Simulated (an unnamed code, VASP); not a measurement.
# Ca (Calcium): VASP beside the unnamed code, part 2 of 2

Aim: how closely do two programs agree when they are given the same cell, functional and k mesh?  The structure shown is frame 72 of VASP's trajectory.

VASP 6.6.1 and the unnamed code.

So far: Starting point; VASP: dynamics, PBEsol.

### 3. The unnamed code: single point, PBEsol

Level of this step: the unnamed code beside VASP: Kohn-Sham DFT, plane waves, PBEsol (unnamed code).

The unnamed code runs on its default PAW (the set named soft_2) files.

The same cell, functional, mesh and smearing now go to the unnamed code, which takes its cutoff from its data sets.

The input, input.yaml:

```yaml
crystal:
  lattice:
    - [0.0, 8.251404, 8.251404]
    - [8.251404, 0.0, 8.251404]
    - [11.00187, 11.00187, 0.0]
  atoms:
    - { symbol: Ca, position: [0.9011748788, 0.1792880339, 0.9930877205] }
    - { symbol: Ca, position: [0.9635411137, 0.0164407172, 0.2623665795] }
    - { symbol: Ca, position: [0.9447380106, 0.9869356779, 0.5544625595] }
    - { symbol: Ca, position: [0.1114622433, 0.2353621275, 0.683130686] }
    - { symbol: Ca, position: [0.2538621306, 0.3979164031, 0.8480659197] }
    - { symbol: Ca, position: [0.872121096, 0.4388170183, 0.0763386133] }
    - { symbol: Ca, position: [0.9516846466, 0.33861092, 0.4970441843] }
    - { symbol: Ca, position: [0.9274148981, 0.520118152, 0.7595695095] }
    - { symbol: Ca, position: [0.1235438236, 0.5979621165, 0.0036399267] }
    - { symbol: Ca, position: [0.9483160684, 0.6887859327, 0.2547495108] }
    - { symbol: Ca, position: [0.9650175897, 0.678473627, 0.4875807476] }
    - { symbol: Ca, position: [0.0573351517, 0.9460620883, 0.7983169679] }
    - { symbol: Ca, position: [0.267161746, 0.0988269996, 0.0659611957] }
    - { symbol: Ca, position: [0.3016099442, 0.9267361651, 0.3211304533] }
    - { symbol: Ca, position: [0.3121389402, 0.0121682928, 0.5189570955] }
    - { symbol: Ca, position: [0.6216323913, 0.9043406431, 0.6262671709] }
    - { symbol: Ca, position: [0.5036953105, 0.2489629038, 0.0199339294] }
    - { symbol: Ca, position: [0.1158767041, 0.2975963242, 0.2534152376] }
    - { symbol: Ca, position: [0.309003898, 0.4002202534, 0.4568407916] }
    - { symbol: Ca, position: [0.3514693378, 0.1001991297, 0.7924111537] }
    - { symbol: Ca, position: [0.1900119664, 0.8681535288, 0.9977180697] }
    - { symbol: Ca, position: [0.277672624, 0.722473533, 0.2208945388] }
    - { symbol: Ca, position: [0.2482009122, 0.6593402771, 0.5775769937] }
    - { symbol: Ca, position: [0.3822024712, 0.6698153429, 0.7413442442] }
    - { symbol: Ca, position: [0.780955944, 0.8816895888, 0.0498191671] }
    - { symbol: Ca, position: [0.6196388518, 0.0088612193, 0.2701165802] }
    - { symbol: Ca, position: [0.6826074084, 0.2188613598, 0.382650813] }
    - { symbol: Ca, position: [0.6660157471, 0.0789247503, 0.7977930116] }
    - { symbol: Ca, position: [0.5175399847, 0.5940821101, 0.918760947] }
    - { symbol: Ca, position: [0.5099077684, 0.4042760481, 0.1806606513] }
    - { symbol: Ca, position: [0.5558930335, 0.3418813332, 0.5865813721] }
    - { symbol: Ca, position: [0.7261944755, 0.3766733516, 0.7475680043] }
    - { symbol: Ca, position: [0.557843853, 0.7904309376, 0.9967137405] }
    - { symbol: Ca, position: [0.6256936395, 0.6010563778, 0.2888948879] }
    - { symbol: Ca, position: [0.6379114391, 0.673485991, 0.4955016738] }
    - { symbol: Ca, position: [0.9377682877, 0.7255995465, 0.8300766142] }
hamiltonian:
  xc: pbesol
  pseudopotentials: { kind: paw }
kpoints:
  mp_grid: { grid: [2, 2, 2] }
scf:
  occupations: { method: fermi_dirac, width: 0.0259 }
  n_extra_bands: 13
output:
  forces: true
  stress: true
  eigenvalues: true
```

Launch:

```bash
dft run input.yaml --threads 8 --pin off --max-ram 18432MiB --backend cpu --events-out ev --progress --plain --runs-dir out
```

Numbers of over 12 decimals in the logs are rounded to 6 here.

The log of the run:

```text
scf.n_extra_bands = 13 over 180 filled bands (N_el = 360.0): the run solves 193 bands
Engine: dft, aarch64-unknown-linux-gnu
Pseudopotentials: kind: paw
Pseudopotential: Ca, paw, valence charge 10, recommended cutoff 420 eV (normal), Ca.paw
Functional definition: PBEsol
  exchange = pbesol_x
  correlation = pbesol_c
Crystal: 36 atoms, lattice volume = 1498.139 Å³
Basis set: ecut = 420 eV, 29319 PW (Γ), exchange–correlation on 160×160×216 points (8 copies of the dense FFT grid, shifted against one another)
Bands: 193, of which v1, the nominal top of the filled ones, is band 180 counted from 1 (179 counted from 0)
Symmetry: 1 space group operations
Space group: P1 (ITA 1), of the structure as read, at distance tolerance 1.1e-4 Å
k-points: 8
Non-local potential: Ca, projectors of the file, l = 0: 3, l = 1: 2, l = 2: 2
PAW form: soft (Blöchl's): semilocal exchange-correlation on the pseudo side does not see the compensation charge
PAW frozen core: Ca, regenerated for the run's functional, and the local potential with it (the file was generated under x = pbe(κ = 0.804, μ = 0.219515), c = pbe(β = 0.066725))
PAW one-centre angular grid: Ca, 110 points (default); XC on 64 Gauss nodes
Initial density: superposition of atomic densities (neutral atoms: chi_scale 0, normalization atom), corrected by the library's trained network
Initial wavefunctions: pseudopotential atomic-orbital guess
Functional: x = pbesol(κ = 0.804, μ = 0.123457), c = pbesol(β = 0.046)
SCF iter   1: F=—  HF=-64567.544709 eV  |F-HF|=—  |Δ(HF+E_count)|=         —  Δρ=2.51e-3  dr2=2.15e-1  ethr=1.77e-3  ⟨swp⟩=8.9  Hψ=6993  notcnv=0
preconditioner: auto → Kerker (q_TF=auto, 2.151 Å⁻¹)  [metal: Δε(μ)=0.008 eV  Ē_g=1.542 eV  σ=0.026 eV  W_gap=0.07  n_scr=242 (ndim 8)  ℏωp=8.1 eV  f_vac=0.000  D(μ)=57.74/eV (n_scr^D=454)]
SCF iter   2: F=—  HF=-64567.547460 eV  |F-HF|=—  |Δ(HF+E_count)|=   2.75e-3  Δρ=1.28e-3  dr2=5.14e-2  ethr=5.97e-5  ⟨swp⟩=3.5  Hψ=2366  notcnv=0
SCF iter   3: F=—  HF=-64567.540409 eV  |F-HF|=—  |Δ(HF+E_count)|=   7.05e-3  Δρ=3.41e-4  dr2=4.54e-3  ethr=1.43e-5  ⟨swp⟩=3.0  Hψ=3122  notcnv=0
SCF iter   4: F=—  HF=-64567.540001 eV  |F-HF|=—  |Δ(HF+E_count)|=   4.08e-4  Δρ=1.02e-4  dr2=4.37e-4  ethr=1.26e-6  ⟨swp⟩=2.0  Hψ=1791  notcnv=0
SCF iter   5: F=—  HF=-64567.539965 eV  |F-HF|=—  |Δ(HF+E_count)|=   3.59e-5  Δρ=3.24e-5  dr2=4.13e-5  ethr=1.21e-7  ⟨swp⟩=2.4  Hψ=1853  notcnv=0
SCF iter   6: F=—  HF=-64567.540811 eV  |F-HF|=—  |Δ(HF+E_count)|=   8.47e-4  Δρ=1.05e-5  dr2=6.19e-6  ethr=1.15e-8  ⟨swp⟩=3.0  Hψ=1891  notcnv=0
SCF iter   7: F=—  HF=-64567.540811 eV  |F-HF|=—  |Δ(HF+E_count)|=   2.60e-7  Δρ=3.19e-6  dr2=4.41e-7  ethr=1.72e-9  ⟨swp⟩=2.8  Hψ=1763  notcnv=0
SCF iter   8: F=-64567.540811 eV  HF=-64567.540811 eV  |F-HF|=3.52e-8  |Δ(HF+E_count)|=   1.28e-8  Δρ=1.06e-6  dr2=5.56e-8  ethr=2.78e-11  ⟨swp⟩=10.2  Hψ=7140  notcnv=0
SCF 1 converged in 8 iterations: F = -64567.540811 eV  dr2 = 5.56e-8
  greatest PAW one-centre occupation: 0.996 electrons in one spin orbital (limit 2), on the Ca atom at site 3 (counted from 0), in its partial waves of l = 0
SCF converged after 8 iterations
Free energy (F): -64567.540811 eV
Harris-Foulkes:  -64567.540811 eV  (|F-HF|=3.52e-8)
Internal energy: -64567.412640 eV  (E = F + TS)
E sigma→0 (E₀):  -64567.476726 eV
Entropy (-TS):   -0.128170 eV (-3.560 meV/atom)
Fermi energy:    4.939608 eV
--- Per-component energies (eV) ---
  E_band       = -6270.120396
  E_kinetic    = 9926.411881
  E_local      = -31132.792159  (includes V_loc(G=0)·N_el)
  E_nonlocal   = 2333.176947
  E_hartree    = 10497.661496
  E_xc         = -4835.040711
  E_vxc        = -6058.186756  (∫ρ·V_xc dr)
  E_paw        = -30122.799056  (= ΣΔE_a)
  E_vpaw       = -2334.054820  (= ΣTr[D̂ρ^β])
  E_aug_tail   = -0.000207  (compensation charges beyond the density's cutoff)
  E_ewald      = -21238.307427
  E_core_change = 4.276596  (= ΣΔE_core)
  E_smearing   = -0.128170  (= −TS)
  E_closure    = -0.000000  (closes the sum)
  Σ components = -64567.540811   (vs F -64567.540811, Δ=0.00e0)
--- Forces (eV/Å), atoms counted from 1 ---
  atom   1  Ca     0.06536858    -0.36207120    -0.06023396
  atom   2  Ca    -0.38182876     0.04423192    -0.05367177
  atom   3  Ca    -0.05226133    -0.19587276     0.11206815
  atom   4  Ca     0.31135736    -0.10561222     0.15087862
  atom   5  Ca    -0.24008427    -0.15203837    -0.05210182
  atom   6  Ca    -0.02263754     0.11846576    -0.11031060
  atom   7  Ca     0.12030862     0.05274285    -0.08783013
  atom   8  Ca     0.09610300    -0.07459454    -0.25331428
  atom   9  Ca     0.05269286     0.51629739    -0.03346897
  atom  10  Ca    -0.21730882     0.02122894     0.03584077
  atom  11  Ca     0.10113625     0.11315255     0.04300050
  atom  12  Ca     0.19108350    -0.17415742     0.04755711
  atom  13  Ca    -0.22054909    -0.22215656    -0.03937950
  atom  14  Ca    -0.13617557     0.18378422     0.12989267
  atom  15  Ca     0.10705902    -0.12776064     0.11137586
  atom  16  Ca    -0.08711700     0.14221748    -0.16699945
  atom  17  Ca     0.00993176    -0.09193540    -0.24887149
  atom  18  Ca    -0.19459667    -0.14874312     0.03937230
  atom  19  Ca    -0.09132734    -0.00652738     0.22227293
  atom  20  Ca    -0.15337720     0.06094369    -0.05878190
  atom  21  Ca     0.00136034    -0.00996331    -0.14834320
  atom  22  Ca     0.19496297     0.30866535    -0.27704983
  atom  23  Ca    -0.07710760    -0.05799551    -0.11394960
  atom  24  Ca     0.10321435    -0.16172493     0.10102271
[...]
atom  29  Ca    -0.05805862     0.04844681     0.32192504
  atom  30  Ca    -0.18947338     0.12561554    -0.05859075
  atom  31  Ca     0.19395358     0.08512563     0.15025283
  atom  32  Ca     0.06848564    -0.08714322     0.08781099
  atom  33  Ca     0.02620023     0.34180446     0.19531592
  atom  34  Ca     0.05787674    -0.06007387    -0.05685690
  atom  35  Ca     0.00917575    -0.12303190     0.02703215
  atom  36  Ca     0.12202513    -0.14019720     0.01967016
  max |Σ_I F_I| component: 1.95e-5 eV/Å
--- Stress (GPa, compression-positive) ---
        1.122664       0.148933       0.223849
        0.148933      -0.384686      -0.653201
        0.223849      -0.653201       0.286684
  P = ⅓ Tr σ = 0.3416 GPa (3.416 kbar)
--- Band table (eV; the first three rows and the last of 8) ---
  k-point 0: bands = [... 176 lower, 4.7938, 4.8178, 4.8573, 4.9388, 4.9860, 5.0274, 5.0553, 5.0796, ... 9 higher]
  k-point 1: bands = [... 176 lower, 4.8913, 4.9084, 4.9483, 4.9649, 5.0262, 5.0449, 5.0794, 5.1161, ... 9 higher]
  k-point 2: bands = [... 176 lower, 4.8021, 4.8249, 4.8856, 4.9462, 4.9631, 4.9778, 5.0324, 5.0752, ... 9 higher]
  k-point 7: bands = [... 176 lower, 4.7494, 4.7804, 4.8076, 4.8857, 4.9121, 4.9163, 4.9739, 5.0032, ... 9 higher]
```

The job ended after 40 s (8 threads of Arm Neoverse N1, shared host; peak memory 9.2 GiB).

The run ends at a pressure of 0.34 GPa, with forces up to 0.52 eV/Å.

### 4. Comparison

Known differences besides the PAW data sets themselves: the data sets hold 360 valence electrons in the unnamed code (default PAW (the set named soft_2) files) and 288 in VASP; the cutoff is 420 eV in the unnamed code and 220 eV in VASP (PREC = Normal, projectors in real space); the unnamed code makes its cores anew for this functional, VASP keeps those of its PBE data sets; VASP leaves aspherical gradient terms in its spheres out (LASPH is not set), the unnamed code keeps them. Total energies have different zeros and are not compared.

Forces on 10 of the 36 atoms, picked by the larger force of the two programs (eV/Å; atoms numbered as in POSCAR):

| atom | unnamed code x, y, z | VASP x, y, z |
| --- | --- | --- |
| Ca1 | 0.065, -0.362, -0.060 | 0.064, -0.359, -0.059 |
| Ca2 | -0.382, 0.044, -0.054 | -0.389, 0.050, -0.053 |
| Ca4 | 0.311, -0.106, 0.151 | 0.310, -0.112, 0.156 |
| Ca5 | -0.240, -0.152, -0.052 | -0.244, -0.155, -0.058 |
| Ca8 | 0.096, -0.075, -0.253 | 0.092, -0.077, -0.255 |
| Ca9 | 0.053, 0.516, -0.033 | 0.063, 0.523, -0.043 |
| Ca13 | -0.221, -0.222, -0.039 | -0.217, -0.220, -0.047 |
| Ca22 | 0.195, 0.309, -0.277 | 0.202, 0.314, -0.280 |
| Ca29 | -0.058, 0.048, 0.322 | -0.055, 0.047, 0.326 |
| Ca33 | 0.026, 0.342, 0.195 | 0.033, 0.350, 0.197 |

The forces differ by 4.2 meV/Å r.m.s., which is 2.7 % of the r.m.s. force of 0.16 eV/Å (both taken over all components).

### 5. Summary of results

* r.m.s. force difference (single point, PBEsol): 4.2 meV/Å

What this shows: The r.m.s. force difference is 4.2 meV/Å (single point, PBEsol), within the 12 meV/Å picked in this series as the mark of a large difference. Differences of this kind measure data sets and numerical settings, not the functional's error against experiment.

[Lines on the potential files, build, host, timing and source positions are cut from VASP's logs without a mark.]

[Logs are printed without paths, hosts, clocks, repeated set-up lines and the standing remarks that a program may print on its own settings, such as how far it seeks lower states.]

[Hosts, paths, dates, database ids (printed as entryN), source tags and the programs' standing remarks are cut or masked in the printed files.]
